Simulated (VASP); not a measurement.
# Dynamics of SiMo3 at finite temperature, part 3 of 5

Wanted: temperature and structure of SiMo3 along a short trajectory. The start is a cell from a database of measured crystal structures.

VASP 6.6.1; PBE; plane waves and PAW (Mo, Si).

So far. Step 2 (Relax the host): The run ended after 3 ionic steps, 0.000 eV below its first step, once forces and stress met EDIFFG = -0.02.

**3. Molecular dynamics, ensemble langevin, n steps 90 (continued)**

OUTCAR, selected parts (step 3):

```text
 Found      8 irreducible k-points:

   k-points           NKPTS =      8   k-points in BZ     NKDIM =      8   number of bands    NBANDS=    112

   dimension x,y,z NGX =    32 NGY =   32 NGZ =   32
   dimension x,y,z NGXF=    64 NGYF=   64 NGZF=   64

   ENCUT  =  220.0 eV  16.17 Ry    4.02 a.u.  10.23 10.23 10.23*2*pi/ulx,y,z

   NELECT =     176.0000    total number of electrons

 E-fermi :   8.0805

 k-point     1 :       0.0000    0.0000    0.0000
  band No.  band energies     occupation
    ...
     90       7.8176      1.85418
     91       7.8892      1.72824
     92       7.9282      1.62686
     93       7.9869      1.42378
     94       8.0968      0.92139
     95       8.2888      0.23539
     96       8.3661      0.11883
     97       8.4749      0.04316
     98       8.6314      0.00966
     99       8.8144      0.00165
    ...

 k-point     2 :       0.5000    0.0000    0.0000
  band No.  band energies     occupation
    ...
     84       7.6780      1.96003
     85       7.8009      1.87454
     86       7.8559      1.79542
     87       7.8944      1.71625
     88       7.9980      1.37906
     89       8.2327      0.37323
     90       8.2767      0.26080
     91       8.4210      0.07160
     92       8.5903      0.01434
     93       8.7387      0.00343
    ...

  Total       14.7020978     14.0029024      9.5487284     -0.8527352     -0.8753105     -0.0389209
  in kB       50.5003323     48.0986615     32.7989900     -2.9290657     -3.0066097     -0.1336896
  external PRESSURE =      43.7993279 kB  Pullay stress =       0.0000000 kB

  energy-cutoff  :      220.00
  volume of cell :      466.44
      direct lattice vectors                 reciprocal lattice vectors
    -4.885532280  4.885532280  4.885532280     0.000000000  0.102342994  0.102342994
     4.885532280 -4.885532280  4.885532280     0.102342994  0.000000000  0.102342994
     4.885532280  4.885532280 -4.885532280     0.102342994  0.102342994  0.000000000

 POSITION                                       TOTAL-FORCE (eV/Angst)
 -----------------------------------------------------------------------------------
      0.00709      2.38045      1.31737        -1.671764     -0.342412     -0.448646
     -0.32285      2.34090      6.09893         2.946250      0.850284      2.255381
     -0.20321      7.35493      1.43420         0.814529     -0.618960     -1.824801
      4.64581      2.34969      1.31528         1.647541      0.896509     -0.191188
     -0.16639      2.39644      3.74753         0.674230      0.253838     -0.074959
      4.57854     -2.57404      3.79497         2.200935      0.212069     -0.734290
      4.92318      2.56707     -1.17440        -1.177223     -1.169163      2.005692
      4.77550      2.55065      3.83047        -0.150952     -1.880950     -0.597435
      2.40232      1.16692      0.10870        -1.656540      0.164604     -0.277631
      2.36307      1.19702      5.02647        -0.170563      0.009267     -0.399160
      2.21181      6.01721      0.12377         0.722659     -0.151496     -0.440142
      7.16351      1.07219      0.09785         0.024658      2.334499      0.233268
      3.60973     -0.12337      2.54164        -1.380148      0.664921      0.752211
     -1.27688      4.89247      2.57503        -1.580534     -0.589005     -0.713010
      3.55450      4.77918      2.50161        -0.519296      0.384759      0.273969
      3.54590      4.88663     -2.25787        -0.743572     -0.057173     -0.956444
      2.25560      3.58476      0.00737         1.414455     -0.322149      0.964898
      2.28835      3.76970      5.06405        -0.136715     -2.249234     -0.096855
     -2.50962      3.48396      5.10989        -2.194514      2.248432     -1.863402
      2.46197     -1.17484      4.93912        -1.292953     -0.886125      0.369911
      1.05965      0.05267      2.49597         0.999173     -0.594469      0.807854
      1.09736     -0.04024      7.32648         0.092304     -0.021406      1.090249
      1.02907      4.65557      2.61805         1.649547      1.894253     -0.686288
      5.89596      0.04936      2.56706         1.108934     -0.881723     -0.573888
      2.39303      2.36973      2.63817        -0.365580     -0.133077     -0.306320
      7.21334     -2.50859      2.54480        -0.953837      0.389907      0.213069
      2.32440      7.17506      2.44629        -0.554974      0.133472      1.745349
      2.34958      7.31123     -2.31738        -0.481752      0.192538     -0.573722
      4.84388      4.79886     -4.74502        -0.236141      0.771535     -0.483988
      4.69112      5.03626      0.07350         0.665647     -2.350792      0.152412
      0.07549      4.75486      0.14601        -2.652603      0.686919     -0.222532
     -0.38095      4.82807      4.93913         2.958977      0.159477      0.600225
 -----------------------------------------------------------------------------------
    total drift:                                0.000181     -0.000849     -0.000214

  FREE ENERGIE OF THE ION-ELECTRON SYSTEM (eV)
  ---------------------------------------------------
  free  energy   TOTEN  =      -312.6674357987 eV

  energy  without entropy=     -312.0638176902  energy(sigma->0) =     -312.36562674

[... 7 further parts left out ...]
```

The trajectory, sampled:

| time (fs) | T (K) | potential (meV/atom) |
| --- | --- | --- |
| 2.0 | 1232 | 0.0 |
| 14.0 | 989 | 42.8 |
| 26.0 | 620 | 118.7 |
| 38.0 | 484 | 145.7 |
| 50.0 | 643 | 133.1 |
| 62.0 | 825 | 116.7 |
| 74.0 | 985 | 99.9 |
| 86.0 | 1064 | 93.7 |
| 96.0 | 1040 | 108.7 |
| 108.0 | 651 | 137.3 |
| 120.0 | 659 | 134.8 |
| 132.0 | 838 | 119.9 |
| 144.0 | 1056 | 102.3 |
| 156.0 | 1249 | 84.0 |
| 168.0 | 1255 | 93.1 |
| 180.0 | 1054 | 132.1 |

Mean square displacement at the end: Mo 0.021 Å², Si 0.027 Å².

Positions (Å) and forces (eV/Å) at 180.0 fs:

```xyz
32
Lattice="-4.886 4.886 4.886 4.886 -4.886 4.886 4.886 4.886 -4.886" Properties=species:S:1:pos:R:3:forces:R:3 pbc="T T T"
Mo    0.007    2.380    1.317   -1.672   -0.342   -0.449
Mo   -0.323    2.341    6.099    2.946    0.850    2.255
Mo   -0.203    7.355    1.434    0.815   -0.619   -1.825
Mo    4.646    2.350    1.315    1.648    0.897   -0.191
Mo   -0.166    2.396    3.748    0.674    0.254   -0.075
Mo    4.579   -2.574    3.795    2.201    0.212   -0.734
Mo    4.923    2.567   -1.174   -1.177   -1.169    2.006
Mo    4.776    2.551    3.830   -0.151   -1.881   -0.597
Mo    2.402    1.167    0.109   -1.657    0.165   -0.278
Mo    2.363    1.197    5.026   -0.171    0.009   -0.399
Mo    2.212    6.017    0.124    0.723   -0.151   -0.440
Mo    7.164    1.072    0.098    0.025    2.334    0.233
Mo    3.610   -0.123    2.542   -1.380    0.665    0.752
Mo   -1.277    4.892    2.575   -1.581   -0.589   -0.713
Mo    3.555    4.779    2.502   -0.519    0.385    0.274
Mo    3.546    4.887   -2.258   -0.744   -0.057   -0.956
Mo    2.256    3.585    0.007    1.414   -0.322    0.965
Mo    2.288    3.770    5.064   -0.137   -2.249   -0.097
Mo   -2.510    3.484    5.110   -2.195    2.248   -1.863
Mo    2.462   -1.175    4.939   -1.293   -0.886    0.370
Mo    1.060    0.053    2.496    0.999   -0.594    0.808
Mo    1.097   -0.040    7.326    0.092   -0.021    1.090
Mo    1.029    4.656    2.618    1.650    1.894   -0.686
Mo    5.896    0.049    2.567    1.109   -0.882   -0.574
Si    2.393    2.370    2.638   -0.366   -0.133   -0.306
Si    7.213   -2.509    2.545   -0.954    0.390    0.213
Si    2.324    7.175    2.446   -0.555    0.133    1.745
Si    2.350    7.311   -2.317   -0.482    0.193   -0.574
Si    4.844    4.799   -4.745   -0.236    0.772   -0.484
Si    4.691    5.036    0.073    0.666   -2.351    0.152
Si    0.075    4.755    0.146   -2.653    0.687   -0.223
Si   -0.381    4.828    4.939    2.959    0.159    0.600
```

This step gave:

* electronic cycles: 463
* electrons: 176
* mean temperature over the second half: 963.0 K
* mean potential energy over the second half: -9.790 eV/atom

Second half of the stage. Table of pair distribution g(r) by r; read off at these points:

| r (Å) | Mo-Mo | Mo-Si | Si-Si |
| --- | --- | --- | --- |
| 0.04 | 0 | 0 | 0 |
| 0.30 | 0 | 0 | 0 |
| 0.64 | 0 | 0 | 0 |
| 0.90 | 0 | 0 | 0 |
| 1.16 | 0 | 0 | 0 |
| 1.41 | 0 | 0 | 0 |
| 1.76 | 0 | 0 | 0 |
| 2.01 | 0 | 0 | 0 |
| 2.27 | 0.531 | 0 | 0 |
| 2.44 | 1.89 | 0.563 | 0 |
| 2.61 | 0.504 | 5.31 | 0 |
| 2.87 | 2.87 | 3.76 | 0 |
| 2.96 | 5.22 | 1.28 | 0 |
| 3.13 | 2.59 | 0 | 0 |
| 3.39 | 0.029 | 0 | 0 |
| 3.73 | 0 | 0 | 0 |
| 3.99 | 0 | 0 | 1.14 |
| 4.24 | 0.15 | 1.62 | 6.45 |
| 4.59 | 3.89 | 1.16 | 0.772 |
| 4.84 | 1.56 | 0 | 3.23 |
| 5.10 | 0.258 | 0 | 1.19 |
| 5.36 | 0.878 | 0.634 | 0 |
| 5.70 | 1.59 | 2.80 | 0 |
| 5.96 | 0.142 | 0.052 | 0 |

Beyond half the shortest lattice vector, 4.2 Å, g(r) counts periodic images.

From every step, with the plain mean of all displacements taken off; figures from the saved frames alone differ a little. Table of mean square displacement by time:

| time (fs) | Mo (Å²) | Si (Å²) |
| --- | --- | --- |
| 2.0 | 1.0e-4 | 5.0e-4 |
| 8.0 | 0.0019 | 0.0074 |
| 14.0 | 0.0051 | 0.0192 |
| 20.0 | 0.0093 | 0.0331 |
| 26.0 | 0.0138 | 0.042 |
| 32.0 | 0.0178 | 0.0416 |
| 38.0 | 0.0208 | 0.0367 |
| 44.0 | 0.0225 | 0.0293 |
| 50.0 | 0.0229 | 0.0238 |
| 56.0 | 0.0224 | 0.0211 |
| 62.0 | 0.0211 | 0.0209 |
| 68.0 | 0.0195 | 0.0209 |
| 74.0 | 0.0181 | 0.0201 |
| 80.0 | 0.0174 | 0.0201 |
| 86.0 | 0.0176 | 0.0201 |
| 94.0 | 0.0196 | 0.0223 |
| 100.0 | 0.0217 | 0.0257 |
| 106.0 | 0.0236 | 0.0281 |
| 112.0 | 0.0249 | 0.0283 |
| 118.0 | 0.0248 | 0.0263 |
| 124.0 | 0.0238 | 0.0262 |
| 130.0 | 0.0215 | 0.0268 |
| 136.0 | 0.0187 | 0.0278 |
| 142.0 | 0.0162 | 0.0285 |
| 148.0 | 0.0147 | 0.0264 |
| 154.0 | 0.0138 | 0.0225 |
| 160.0 | 0.0141 | 0.0196 |
| 166.0 | 0.0156 | 0.0208 |
| 172.0 | 0.018 | 0.0241 |
| 178.0 | 0.0211 | 0.0265 |

Measured cost of the runs behind these results (VASP, PBE, SiMo3), all on 4 MPI ranks of AMD EPYC 9R45 (Zen 5), shared host:

| run | atoms | k-mesh | cutoff | wall time |
| --- | --- | --- | --- | --- |
| cell relaxation | 8 | 5×5×5 | 350 eV | 9.8 s |
| dynamics of 90 steps | 32 | 2×2×2 | 220 eV | 15 min |
| dynamics of 120 steps | 32 | 2×2×2 | 220 eV | 18 min |

[end of part 3 of 5]

[Lines on the potential files, build, host, timing and source positions are cut from VASP's logs without a mark.]

[Logs are printed without paths, hosts, clocks, repeated set-up lines and the standing remarks that a program may print on its own settings, such as how far it seeks lower states.]

[Hosts, paths, dates, database ids (printed as entryN), source tags and the programs' standing remarks are cut or masked in the printed files.]

[Runs that stopped without an error message from VASP are left out.]
